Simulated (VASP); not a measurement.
Ge (diamond): the band gap from VASP (plane waves, PAW) at several levels of theory. Gaps are without spin-orbit coupling. Each level names its cell: its own relaxed one, PBE's, or the starting one. A gap is the smallest over the k-mesh and a band path; hybrids may have named points in place of the path, and GW has the mesh alone. mBJ is a potential without an energy functional, so only the levels count. Ge's gap depends strongly on the cell: PBE's is larger than the starting one, which narrows the gap, so much of mBJ's error here comes from the cell. The measured gap includes spin-orbit coupling.

| level | band gap (eV) | error against measurement (eV) |
|---|---|---|
| LDA (own cell) | 0.01 | -0.78 |
| PBE (own cell) | 0 (metallic) | -0.79 |
| PBEsol (own cell) | 0 (metallic) | -0.79 |
| RPBE (own cell) | 0 (metallic) | -0.79 |
| AM05 (own cell) | 0 (metallic) | -0.79 |
| PBE-D3(BJ) (own cell) | 0 (metallic) | -0.79 |
| PBE-D4 (own cell) | 0 (metallic) | -0.79 |
| optB88-vdW (own cell) | 0 (metallic) | -0.79 |
| rev-vdW-DF2 (own cell) | 0 (metallic) | -0.79 |
| SCAN (starting cell) | 0.17 | -0.63 |
| r2SCAN (own cell) | 0.33 | -0.46 |
| mBJ (TB09) (PBE cell) | 0.29 | -0.51 |
| Hartree-Fock (PBE cell) | 5.71 | +4.92 |

Measured: 0.79 eV (as given by Anna Miglio et al., npj Computational Materials (2020), arXiv:2011.12765; measured zero-point renormalisation of 52 meV added back).

The cell of the LDA (own cell) run:

```cif
data_Ge8
_chemical_formula_sum 'Ge8'
_space_group_name_H-M_alt 'Fd-3m :1'
_space_group_IT_number 227
_space_group_name_Hall 'F 4d 2 3 -1d'
_cell_length_a 5.62526
_cell_length_b 5.62526
_cell_length_c 5.62526
_cell_angle_alpha 90.000
_cell_angle_beta 90.000
_cell_angle_gamma 90.000
loop_
_atom_site_label
_atom_site_type_symbol
_atom_site_symmetry_multiplicity
_atom_site_Wyckoff_symbol
_atom_site_fract_x
_atom_site_fract_y
_atom_site_fract_z
_atom_site_occupancy
Ge1 Ge 8 b 0.50000 0.50000 0.50000 1
```
(The calculation used a cell of 2 atoms; values per cell refer to that cell.)

Only levels that ran to the end are used. Left out are those held back, those with too coarse a band path, GW runs whose mesh misses a band edge, hybrids' fits of cells that aren't cubic and levels without matching references; a question may draw on a part of the rest.

The compound is Ge in the diamond structure.
